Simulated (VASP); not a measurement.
# Bi2Te3 (Tellurobismuthite): molecular dynamics, part 4 of 5

Wanted: temperature and structure of Bi2Te3 (Tellurobismuthite) along a short trajectory. The start is a cell from a database of measured crystal structures.

VASP 6.6.1, plane waves and PAW; the level of theory is named at each step.

So far. Step 2 (Relax the host): An edge changed by 4 % against the database cell. Without a dispersion term, weakly bound directions of a crystal swell by this much or more. Step 3 (Relax the host again, on a new basis): The start already met the threshold, so nothing moved.

### Step 5. Molecular dynamics, ensemble nve, n steps 1000

Level of this step: molecular dynamics on a force field learned on the fly from PBE, most frames from the fitted field; plane waves and PAW (Bi, Te) (VASP).

INCAR reads:

```
SYSTEM = Bi2Te3
PREC = Normal
ENCUT = 220
EDIFF = 1E-04
NELM = 120
ISMEAR = -1
SIGMA = 0.0603
LREAL = Auto
ALGO = VeryFast
GGA = PE
NBANDS = 108
LWAVE = .FALSE.
LCHARG = .FALSE.
NCORE = 4
LASPH = .TRUE.
IBRION = 0
NSW = 1000
POTIM = 2
TEBEG = 700
TEEND = 700
ISYM = 0
ISIF = 2
NELMIN = 4
MAXMIX = 40
NBLOCK = 1
RANDOM_SEED = 190651 0 0
NWRITE = 1
MDALGO = 1
ANDERSEN_PROB = 0
ML_LMLFF = .TRUE.
ML_MODE = train
```

POSCAR reads:

```
Bi2Te3
   1.00000000000000
     2.2222077307000001    3.8489766945000001   31.8239697702000015
    -2.2222077307000001    1.2829922315000000   10.6079899233999999
     0.0000000000000000   -7.6979533890000003   31.8239697702000015
  Bi              Te
    12    18
Direct
     0.2171874424705600    0.4688531699713089    0.2298146029454582
     0.2710785351871860    0.3752397160870052    0.5196710961350433
     0.3330069248805770    0.3311171959538126    0.8421479376034018
     0.7316248206429731    0.9231157284732131    0.2309481065614773
     0.8004436188229325    0.8121185227084885    0.5448038021582113
     0.8323791457102357    0.7084334176920772    0.8336118885936777
     0.1895341319785964    0.2912406146425606    0.0971000604986819
     0.2215646040404595    0.2679670707616212    0.4323876370049697
     0.2694952834378785    0.1105626653350737    0.7892927218032346
     0.6497162284707513    0.7871757292479732    0.1563414455840953
     0.7631983885499215    0.6592357175665990    0.4323740066272959
     0.6772085268385392    0.7506321223098052    0.7808660959569890
     0.3380864114826971    0.6476632876222066    0.2315275549658909
     0.4254135731850568    0.4344833968440077    0.5510126291837838
     0.4816948534106528    0.0925389580757785    0.9302746667302474
     0.9690215357280725    0.9146971608971923    0.1807147719001604
     0.8885351023772297    0.7533135596455722    0.6310486793473206
     0.8717518027580839    0.9682356865706229    0.8999901538197096
     0.0862296913258223    0.2732054523753037    0.0586959385267227
     0.0083434834358149    0.3776483969263055    0.4100865745986187
     0.1828132896568738   -0.1211667932287079    0.7366516251862305
     0.5324871544227713    0.6780692504783324    0.1211123423108977
     0.6300345249454825    0.5300452176447583    0.4110684862049746
     0.5764886630219811    0.7596833856854682    0.7209733700368850
    -0.0817007804649875    0.1860529192641465    0.0200385150478601
    -0.0101410739143163    0.0667359842020219    0.3280216410567624
     0.0052539190649931   -0.2222121579951143    0.7136271453527149
     0.5259346797979295    0.3608008503709609    0.0146114064858772
     0.3925059757268105    0.6632044629901126    0.3687178420356036
     0.4454404267722082    0.7871954761693252    0.6345984621371550

 -0.16478208E-02 -0.14437865E-02 -0.19302542E-02
  0.10520926E-03 -0.10325819E-02 -0.15077841E-02
 -0.28805863E-02  0.52229448E-03  0.14723864E-03
  0.19942628E-02 -0.15572840E-02  0.90661515E-04
  0.15759889E-04 -0.11167319E-02 -0.22802589E-03
 -0.11029342E-02 -0.15647651E-02  0.48308405E-03
  0.29625409E-02  0.23187573E-02  0.18720041E-03
 -0.34060874E-03 -0.39729129E-03  0.16407314E-03
 -0.19758175E-04  0.49913374E-03 -0.72555268E-03
 -0.21813099E-02 -0.26041051E-02  0.68731511E-03
  0.12275811E-02  0.50110011E-03  0.67328888E-04
  0.13421112E-02  0.63417225E-03  0.62035289E-03
 -0.20469886E-03 -0.25096271E-02  0.71810647E-03
 -0.26484275E-02 -0.12993096E-02 -0.11299382E-03
 -0.12986224E-03 -0.24887517E-02 -0.13305783E-02
 -0.48864384E-02 -0.16769860E-03  0.20077821E-02
 -0.17438609E-02 -0.76954800E-03  0.30949205E-02
 -0.77150089E-03  0.30953549E-02  0.21561517E-02
  0.94222719E-03 -0.16272641E-02 -0.23251164E-03
 -0.64970649E-03 -0.31295211E-02  0.26015092E-02
  0.44963803E-03  0.46388058E-04  0.11990238E-02
  0.98941928E-03  0.45464666E-02  0.13627283E-04
  0.49382923E-03 -0.10645580E-02  0.26122246E-02
  0.32212184E-02  0.13512527E-02 -0.12599963E-02
 -0.15127533E-02  0.17345949E-02  0.20671173E-03
 -0.11208625E-02 -0.15330948E-02 -0.10103506E-02
  0.11455486E-02 -0.38504066E-03 -0.15896146E-04
  0.33340495E-02  0.33123833E-02 -0.40522470E-03
 -0.65905071E-03  0.23408820E-03  0.15949099E-02
  0.31578998E-03  0.24376344E-02  0.50202998E-03

           1
   2.00000000000000
  0.10000000E+01  0.00000000E+00  0.00000000E+00  0.00000000E+00
  0.21656847E+00  0.46971725E+00  0.23002424E+00
  0.27092069E+00  0.37498718E+00  0.51981836E+00
  0.33243126E+00  0.33313408E+00  0.84206056E+00
  0.73187408E+00  0.92157014E+00  0.23121974E+00
  0.80029493E+00  0.81195565E+00  0.54499245E+00
  0.83194289E+00  0.70898981E+00  0.83389304E+00
  0.19050781E+00  0.28954799E+00  0.96702359E-01
  0.22144151E+00  0.26815053E+00  0.43245989E+00
  0.26953288E+00  0.11061804E+00  0.78919107E+00
  0.64890874E+00  0.78833144E+00  0.15680689E+00
  0.76354181E+00  0.65847431E+00  0.43228862E+00
  0.67761238E+00  0.74982807E+00  0.78076925E+00
  0.33773691E+00  0.64749801E+00  0.23197728E+00
  0.42464534E+00  0.43609876E+00  0.55123531E+00
  0.48130052E+00  0.92261505E-01  0.93067786E+00
  0.96796339E+00  0.91803683E+00  0.18078588E+00
  0.88814001E+00  0.75448796E+00  0.63124680E+00
  0.87204807E+00  0.96922631E+00  0.89949919E+00
  0.86222998E-01  0.27235075E+00  0.58972920E-01
  0.78725060E-02  0.37776216E+00  0.41068312E+00
  0.18295816E+00  0.87857340E+00  0.73666871E+00
  0.53330081E+00  0.67799242E+00  0.12032515E+00
  0.63008943E+00  0.52965567E+00  0.41130760E+00
  0.57734938E+00  0.75764499E+00  0.72071293E+00
  0.91819068E+00  0.18730586E+00  0.19742403E-01
  0.98937583E+00  0.67261667E-01  0.32826602E+00
  0.54611511E-02  0.77696407E+00  0.71369350E+00
  0.52710241E+00  0.35896791E+00  0.14029192E-01
  0.39243821E+00  0.66372985E+00  0.36871071E+00
  0.44584392E+00  0.78731475E+00  0.63418677E+00
  0.00000000E+00  0.00000000E+00  0.00000000E+00
  0.00000000E+00  0.00000000E+00  0.00000000E+00
  0.00000000E+00  0.00000000E+00  0.00000000E+00
  0.00000000E+00  0.00000000E+00  0.00000000E+00
  0.00000000E+00  0.00000000E+00  0.00000000E+00
  0.00000000E+00  0.00000000E+00  0.00000000E+00
  0.00000000E+00  0.00000000E+00  0.00000000E+00
  0.00000000E+00  0.00000000E+00  0.00000000E+00
  0.00000000E+00  0.00000000E+00  0.00000000E+00
  0.00000000E+00  0.00000000E+00  0.00000000E+00
  0.00000000E+00  0.00000000E+00  0.00000000E+00
  0.00000000E+00  0.00000000E+00  0.00000000E+00
  0.00000000E+00  0.00000000E+00  0.00000000E+00
  0.00000000E+00  0.00000000E+00  0.00000000E+00
  0.00000000E+00  0.00000000E+00  0.00000000E+00
  0.00000000E+00  0.00000000E+00  0.00000000E+00
  0.00000000E+00  0.00000000E+00  0.00000000E+00
  0.00000000E+00  0.00000000E+00  0.00000000E+00
  0.00000000E+00  0.00000000E+00  0.00000000E+00
  0.00000000E+00  0.00000000E+00  0.00000000E+00
  0.00000000E+00  0.00000000E+00  0.00000000E+00
  0.00000000E+00  0.00000000E+00  0.00000000E+00
  0.00000000E+00  0.00000000E+00  0.00000000E+00
  0.00000000E+00  0.00000000E+00  0.00000000E+00
  0.00000000E+00  0.00000000E+00  0.00000000E+00
  0.00000000E+00  0.00000000E+00  0.00000000E+00
  0.00000000E+00  0.00000000E+00  0.00000000E+00
  0.00000000E+00  0.00000000E+00  0.00000000E+00
  0.00000000E+00  0.00000000E+00  0.00000000E+00
  0.00000000E+00  0.00000000E+00  0.00000000E+00
  0.00000000E+00  0.00000000E+00  0.00000000E+00
  0.00000000E+00  0.00000000E+00  0.00000000E+00
  0.00000000E+00  0.00000000E+00  0.00000000E+00
  0.00000000E+00  0.00000000E+00  0.00000000E+00
  0.00000000E+00  0.00000000E+00  0.00000000E+00
  0.00000000E+00  0.00000000E+00  0.00000000E+00
  0.00000000E+00  0.00000000E+00  0.00000000E+00
  0.00000000E+00  0.00000000E+00  0.00000000E+00
  0.00000000E+00  0.00000000E+00  0.00000000E+00
  0.00000000E+00  0.00000000E+00  0.00000000E+00
  0.00000000E+00  0.00000000E+00  0.00000000E+00
  0.00000000E+00  0.00000000E+00  0.00000000E+00
  0.00000000E+00  0.00000000E+00  0.00000000E+00
  0.00000000E+00  0.00000000E+00  0.00000000E+00
  0.00000000E+00  0.00000000E+00  0.00000000E+00
  0.00000000E+00  0.00000000E+00  0.00000000E+00
  0.00000000E+00  0.00000000E+00  0.00000000E+00
  0.00000000E+00  0.00000000E+00  0.00000000E+00
  0.00000000E+00  0.00000000E+00  0.00000000E+00
  0.00000000E+00  0.00000000E+00  0.00000000E+00
  0.00000000E+00  0.00000000E+00  0.00000000E+00
  0.00000000E+00  0.00000000E+00  0.00000000E+00
  0.00000000E+00  0.00000000E+00  0.00000000E+00
  0.00000000E+00  0.00000000E+00  0.00000000E+00
  0.00000000E+00  0.00000000E+00  0.00000000E+00
  0.00000000E+00  0.00000000E+00  0.00000000E+00
  0.00000000E+00  0.00000000E+00  0.00000000E+00
  0.00000000E+00  0.00000000E+00  0.00000000E+00
  0.00000000E+00  0.00000000E+00  0.00000000E+00
  0.00000000E+00  0.00000000E+00  0.00000000E+00
```

KPOINTS reads:

```
Automatic mesh
0
Gamma
1 1 1
0 0 0
```

The projector-augmented-wave data sets are Bi and Te (PBE family, release 64).

Run with:

```sh
$ mpirun -np 4 vasp_gam
```

Output:

```text
[banner, memory and clock lines left out]
running    4 mpi-ranks, on    1 nodes
 distrk:  each k-point on    4 cores,    1 groups
 distr:  one band on    4 cores,    1 groups

 POSCAR found type information on POSCAR BiTe
 POSCAR found :  2 types and      30 ions
 LDA part: xc-table for (Slater+PW92), standard interpolation
|                                                                             |
|           W    W    AA    RRRRR   N    N  II  N    N   GGGG   !!!           |
|           W    W   A  A   R    R  NN   N  II  NN   N  G    G  !!!           |
|           W    W  A    A  R    R  N N  N  II  N N  N  G       !!!           |
|           W WW W  AAAAAA  RRRRR   N  N N  II  N  N N  G  GGG   !            |
|           WW  WW  A    A  R   R   N   NN  II  N   NN  G    G                |
|           W    W  A    A  R    R  N    N  II  N    N   GGGG   !!!           |
|                                                                             |
|     The initial velocities result in a center-of-mass drift but there       |
|     must be no drift. The drift will be removed!                            |
|                                                                             |

 Machine learning feature enabled
 Passing communicator to machine learning
 Initializing machine learning...
 - Setting up shared memory
 - Starting setup for ML_MODE = train
 - ML_AB file present, continuing training
 - Set file names and create output files
 - Scanning ML_AB file
 - Update sizes for training data storage
 - Determine present atom types (scanning ML_AB file)
 - Setting up force field parameters
 - Estimating memory consumption
 - Allocating main work arrays
 - Preparing memory for new training data
 - Reading training data from ML_AB file
 - Preparing spherical harmonics calculator
 - Preparing descriptor calculator
 - Broadcasting local reference configurations
 - Setting up kernel matrix
 - Setting up design matrix
 - Computing statistics of training data
 - Sparsification of local reference configurations
 - Broadcasting updated local reference configurations
 - Computing statistics of training data
 - Generating force field from existing training data
 - Broadcasting force field weights
 - Broadcasting covariance matrices
 - Broadcasting Gram matrices
 - Computing histograms
 Completed machine learning initialization
 POSCAR, INCAR and KPOINTS ok, starting setup
 FFT: planning ... GRIDC
 FFT: planning ... GRID_SOFT
 FFT: planning ... GRID
 WAVECAR not read
 WARNING: random wavefunctions but no delay for mixing, default for NELMDL
 entering main loop
       N       E                     dE             d eps       ncg     rms          rms(c)
RMM:   1     0.136580073420E+04    0.13658E+04   -0.30118E+04   108   0.557E+02
RMM:   2     0.442968093615E+03   -0.92283E+03   -0.93975E+03   108   0.149E+02
RMM:   3     0.108526214629E+03   -0.33444E+03   -0.39671E+03   108   0.881E+01
RMM:   4    -0.647706620004E+01   -0.11500E+03   -0.13606E+03   108   0.667E+01
RMM:   5    -0.609877938075E+02   -0.54511E+02   -0.47912E+02   108   0.360E+01
RMM:   6    -0.861277135922E+02   -0.25140E+02   -0.18664E+02   108   0.253E+01
RMM:   7    -0.961727828742E+02   -0.10045E+02   -0.85706E+01   108   0.151E+01
RMM:   8    -0.101144126842E+03   -0.49713E+01   -0.41531E+01   108   0.110E+01
RMM:   9    -0.105280528514E+03   -0.41364E+01   -0.39795E+01   277   0.704E+00
RMM:  10    -0.105828174460E+03   -0.54765E+00   -0.57387E+00   289   0.219E+00
RMM:  11    -0.105870258700E+03   -0.42084E-01   -0.35710E-01   279   0.571E-01
RMM:  12    -0.105876337001E+03   -0.60783E-02   -0.60479E-02   270   0.199E-01    0.220E+01
RMM:  13    -0.103231226154E+03    0.26451E+01   -0.72047E+00   356   0.330E+00    0.135E+01
RMM:  14    -0.103156999092E+03    0.74227E-01   -0.81039E-01   260   0.127E+00    0.530E+00
RMM:  15    -0.103155993962E+03    0.10051E-02   -0.14014E-01   220   0.765E-01    0.468E-01
RMM:  16    -0.103157123334E+03   -0.11294E-02   -0.35732E-02   245   0.348E-01    0.355E-01
RMM:  17    -0.103157730596E+03   -0.60726E-03   -0.73697E-03   257   0.165E-01    0.222E-01
RMM:  18    -0.103157935833E+03   -0.20524E-03   -0.14575E-03   205   0.775E-02    0.451E-02
RMM:  19    -0.103157974501E+03   -0.38669E-04   -0.51699E-04   178   0.380E-02
      1 T=   509. E= -.10125108E+03 F= -.10315797E+03 E0= -.10306184E+03  EK= 0.19069E+01 SP= 0.00E+00 SK= 0.00E+00
 bond charge predicted
       N       E                     dE             d eps       ncg     rms          rms(c)
RMM:   1    -0.103151960333E+03    0.59755E-02   -0.41194E-01   216   0.113E+00    0.432E-01
RMM:   2    -0.103154215805E+03   -0.22555E-02   -0.28954E-02   216   0.319E-01    0.993E-02
RMM:   3    -0.103154745982E+03   -0.53018E-03   -0.57084E-03   232   0.140E-01    0.154E-01
RMM:   4    -0.103154830590E+03   -0.84608E-04   -0.13744E-03   228   0.641E-02    0.175E-01
RMM:   5    -0.103154822135E+03    0.84546E-05   -0.11030E-04   131   0.227E-02
      2 T=   508. E= -.10125117E+03 F= -.10315482E+03 E0= -.10305887E+03  EK= 0.19037E+01 SP= 0.00E+00 SK= 0.00E+00
[... from here on, the cycles between the ionic steps are left out ...]
     17 T=   539. E= -.10132492E+03 F= -.10334577E+03 E0= -.10334577E+03  EK= 0.20209E+01 SP= 0.00E+00 SK= 0.00E+00
     33 T=   625. E= -.10136304E+03 F= -.10370413E+03 E0= -.10370413E+03  EK= 0.23411E+01 SP= 0.00E+00 SK= 0.00E+00
     49 T=   629. E= -.10137382E+03 F= -.10373324E+03 E0= -.10373324E+03  EK= 0.23594E+01 SP= 0.00E+00 SK= 0.00E+00
     65 T=   625. E= -.10138254E+03 F= -.10372375E+03 E0= -.10372375E+03  EK= 0.23412E+01 SP= 0.00E+00 SK= 0.00E+00
     81 T=   685. E= -.10100632E+03 F= -.10357358E+03 E0= -.10357358E+03  EK= 0.25673E+01 SP= 0.00E+00 SK= 0.00E+00
     97 T=   706. E= -.10077680E+03 F= -.10342380E+03 E0= -.10336595E+03  EK= 0.26470E+01 SP= 0.00E+00 SK= 0.00E+00
    113 T=   733. E= -.10102831E+03 F= -.10377600E+03 E0= -.10377600E+03  EK= 0.27477E+01 SP= 0.00E+00 SK= 0.00E+00
    129 T=   713. E= -.10057903E+03 F= -.10325076E+03 E0= -.10325076E+03  EK= 0.26717E+01 SP= 0.00E+00 SK= 0.00E+00
    145 T=   738. E= -.10058476E+03 F= -.10335163E+03 E0= -.10335163E+03  EK= 0.27669E+01 SP= 0.00E+00 SK= 0.00E+00
    161 T=   748. E= -.10057571E+03 F= -.10337877E+03 E0= -.10337877E+03  EK= 0.28031E+01 SP= 0.00E+00 SK= 0.00E+00
    177 T=   668. E= -.10056740E+03 F= -.10307264E+03 E0= -.10307264E+03  EK= 0.25052E+01 SP= 0.00E+00 SK= 0.00E+00
    193 T=   598. E= -.10061098E+03 F= -.10285349E+03 E0= -.10285349E+03  EK= 0.22425E+01 SP= 0.00E+00 SK= 0.00E+00
    209 T=   672. E= -.10063875E+03 F= -.10315597E+03 E0= -.10315597E+03  EK= 0.25172E+01 SP= 0.00E+00 SK= 0.00E+00
    225 T=   851. E= -.10065985E+03 F= -.10384894E+03 E0= -.10384894E+03  EK= 0.31891E+01 SP= 0.00E+00 SK= 0.00E+00
    241 T=   884. E= -.10021934E+03 F= -.10353354E+03 E0= -.10353354E+03  EK= 0.33142E+01 SP= 0.00E+00 SK= 0.00E+00
    257 T=   946. E= -.10023190E+03 F= -.10377813E+03 E0= -.10377813E+03  EK= 0.35462E+01 SP= 0.00E+00 SK= 0.00E+00
    273 T=  1027. E= -.10001228E+03 F= -.10386086E+03 E0= -.10386086E+03  EK= 0.38486E+01 SP= 0.00E+00 SK= 0.00E+00
    289 T=   989. E= -.10001342E+03 F= -.10372149E+03 E0= -.10372149E+03  EK= 0.37081E+01 SP= 0.00E+00 SK= 0.00E+00
    305 T=   845. E= -.10002618E+03 F= -.10319337E+03 E0= -.10319337E+03  EK= 0.31672E+01 SP= 0.00E+00 SK= 0.00E+00
    321 T=   832. E= -.99158110E+02 F= -.10227752E+03 E0= -.10224070E+03  EK= 0.31194E+01 SP= 0.00E+00 SK= 0.00E+00
    337 T=   914. E= -.99787994E+02 F= -.10321432E+03 E0= -.10321432E+03  EK= 0.34263E+01 SP= 0.00E+00 SK= 0.00E+00
    353 T=   946. E= -.99818591E+02 F= -.10336634E+03 E0= -.10336634E+03  EK= 0.35477E+01 SP= 0.00E+00 SK= 0.00E+00
    369 T=   869. E= -.99347211E+02 F= -.10260500E+03 E0= -.10260500E+03  EK= 0.32578E+01 SP= 0.00E+00 SK= 0.00E+00
    385 T=   773. E= -.99363440E+02 F= -.10226147E+03 E0= -.10226147E+03  EK= 0.28980E+01 SP= 0.00E+00 SK= 0.00E+00
    401 T=   786. E= -.99364225E+02 F= -.10231206E+03 E0= -.10231206E+03  EK= 0.29478E+01 SP= 0.00E+00 SK= 0.00E+00
    417 T=   840. E= -.98888139E+02 F= -.10203813E+03 E0= -.10203813E+03  EK= 0.31500E+01 SP= 0.00E+00 SK= 0.00E+00
    433 T=   839. E= -.98907918E+02 F= -.10205462E+03 E0= -.10205462E+03  EK= 0.31467E+01 SP= 0.00E+00 SK= 0.00E+00
    449 T=   868. E= -.98264890E+02 F= -.10151844E+03 E0= -.10151844E+03  EK= 0.32536E+01 SP= 0.00E+00 SK= 0.00E+00
    465 T=   996. E= -.98286788E+02 F= -.10202102E+03 E0= -.10202102E+03  EK= 0.37342E+01 SP= 0.00E+00 SK= 0.00E+00
    481 T=  1138. E= -.98100288E+02 F= -.10236678E+03 E0= -.10236678E+03  EK= 0.42665E+01 SP= 0.00E+00 SK= 0.00E+00
    497 T=  1219. E= -.98127242E+02 F= -.10269528E+03 E0= -.10269528E+03  EK= 0.45680E+01 SP= 0.00E+00 SK= 0.00E+00
    513 T=  1101. E= -.97880407E+02 F= -.10200684E+03 E0= -.10200684E+03  EK= 0.41264E+01 SP= 0.00E+00 SK= 0.00E+00
    529 T=   913. E= -.97880735E+02 F= -.10130205E+03 E0= -.10130205E+03  EK= 0.34213E+01 SP= 0.00E+00 SK= 0.00E+00
    545 T=   963. E= -.97880175E+02 F= -.10149078E+03 E0= -.10149078E+03  EK= 0.36106E+01 SP= 0.00E+00 SK= 0.00E+00
    561 T=  1082. E= -.97661375E+02 F= -.10171546E+03 E0= -.10171546E+03  EK= 0.40541E+01 SP= 0.00E+00 SK= 0.00E+00
    577 T=  1011. E= -.97679569E+02 F= -.10147101E+03 E0= -.10147101E+03  EK= 0.37914E+01 SP= 0.00E+00 SK= 0.00E+00
    593 T=   933. E= -.97726876E+02 F= -.10122399E+03 E0= -.10122399E+03  EK= 0.34971E+01 SP= 0.00E+00 SK= 0.00E+00
    609 T=   930. E= -.97171053E+02 F= -.10065551E+03 E0= -.10065551E+03  EK= 0.34845E+01 SP= 0.00E+00 SK= 0.00E+00
    625 T=   976. E= -.97196473E+02 F= -.10085681E+03 E0= -.10085681E+03  EK= 0.36603E+01 SP= 0.00E+00 SK= 0.00E+00
    641 T=  1038. E= -.96682345E+02 F= -.10057453E+03 E0= -.10057453E+03  EK= 0.38922E+01 SP= 0.00E+00 SK= 0.00E+00
    657 T=  1104. E= -.96695549E+02 F= -.10083361E+03 E0= -.10083361E+03  EK= 0.41381E+01 SP= 0.00E+00 SK= 0.00E+00
    673 T=  1160. E= -.96295481E+02 F= -.10064456E+03 E0= -.10064456E+03  EK= 0.43491E+01 SP= 0.00E+00 SK= 0.00E+00
    689 T=  1256. E= -.96293452E+02 F= -.10100305E+03 E0= -.10100305E+03  EK= 0.47096E+01 SP= 0.00E+00 SK= 0.00E+00
    705 T=  1259. E= -.96329390E+02 F= -.10104855E+03 E0= -.10104855E+03  EK= 0.47192E+01 SP= 0.00E+00 SK= 0.00E+00
    721 T=  1119. E= -.95745184E+02 F= -.99938061E+02 E0= -.99938061E+02  EK= 0.41929E+01 SP= 0.00E+00 SK= 0.00E+00
    737 T=  1155. E= -.95218640E+02 F= -.99549062E+02 E0= -.99418342E+02  EK= 0.43304E+01 SP= 0.00E+00 SK= 0.00E+00
    753 T=  1233. E= -.95738248E+02 F= -.10036115E+03 E0= -.10036115E+03  EK= 0.46229E+01 SP= 0.00E+00 SK= 0.00E+00
    769 T=  1289. E= -.95415062E+02 F= -.10024742E+03 E0= -.10024742E+03  EK= 0.48324E+01 SP= 0.00E+00 SK= 0.00E+00
    785 T=  1261. E= -.95425741E+02 F= -.10015260E+03 E0= -.10015260E+03  EK= 0.47269E+01 SP= 0.00E+00 SK= 0.00E+00
    802 T=  1206. E= -.95492655E+02 F= -.10001219E+03 E0= -.10001219E+03  EK= 0.45195E+01 SP= 0.00E+00 SK= 0.00E+00
    818 T=  1305. E= -.94336200E+02 F= -.99229092E+02 E0= -.99229092E+02  EK= 0.48929E+01 SP= 0.00E+00 SK= 0.00E+00
    834 T=  1260. E= -.94332845E+02 F= -.99056283E+02 E0= -.99056283E+02  EK= 0.47234E+01 SP= 0.00E+00 SK= 0.00E+00
    850 T=  1261. E= -.94295573E+02 F= -.99022195E+02 E0= -.99022195E+02  EK= 0.47266E+01 SP= 0.00E+00 SK= 0.00E+00
    866 T=  1312. E= -.94409452E+02 F= -.99329209E+02 E0= -.99329209E+02  EK= 0.49198E+01 SP= 0.00E+00 SK= 0.00E+00
    882 T=  1359. E= -.94275806E+02 F= -.99369918E+02 E0= -.99369918E+02  EK= 0.50941E+01 SP= 0.00E+00 SK= 0.00E+00
    898 T=  1137. E= -.94290577E+02 F= -.98551910E+02 E0= -.98551910E+02  EK= 0.42613E+01 SP= 0.00E+00 SK= 0.00E+00
    914 T=  1238. E= -.94297297E+02 F= -.98937164E+02 E0= -.98937164E+02  EK= 0.46399E+01 SP= 0.00E+00 SK= 0.00E+00
    930 T=  1469. E= -.94406753E+02 F= -.99913269E+02 E0= -.99913269E+02  EK= 0.55065E+01 SP= 0.00E+00 SK= 0.00E+00
    946 T=  1451. E= -.93539294E+02 F= -.98977640E+02 E0= -.98977640E+02  EK= 0.54383E+01 SP= 0.00E+00 SK= 0.00E+00
    962 T=  1313. E= -.93552299E+02 F= -.98475535E+02 E0= -.98475535E+02  EK= 0.49232E+01 SP= 0.00E+00 SK= 0.00E+00
    978 T=  1300. E= -.93583005E+02 F= -.98457521E+02 E0= -.98457521E+02  EK= 0.48745E+01 SP= 0.00E+00 SK= 0.00E+00
    994 T=  1475. E= -.93575262E+02 F= -.99105705E+02 E0= -.99105705E+02  EK= 0.55304E+01 SP= 0.00E+00 SK= 0.00E+00
    999 T=  1489. E= -.93581610E+02 F= -.99163307E+02 E0= -.99163307E+02  EK= 0.55817E+01 SP= 0.00E+00 SK= 0.00E+00
   1000 T=  1487. E= -.93581601E+02 F= -.99157223E+02 E0= -.99157223E+02  EK= 0.55756E+01 SP= 0.00E+00 SK= 0.00E+00
```

The job ended after 76 min (4 MPI ranks of AMD EPYC 7R43, shared host; peak memory 5.9 GiB).

(Part 4 of 5 ends here.)

[Lines on the potential files, build, host, timing and source positions are cut from VASP's logs without a mark.]

[Logs are printed without paths, hosts, clocks, repeated set-up lines and the standing remarks that a program may print on its own settings, such as how far it seeks lower states.]

[Hosts, paths, dates, database ids (printed as entryN), source tags and the programs' standing remarks are cut or masked in the printed files.]

[Runs that stopped without an error message from VASP are left out.]
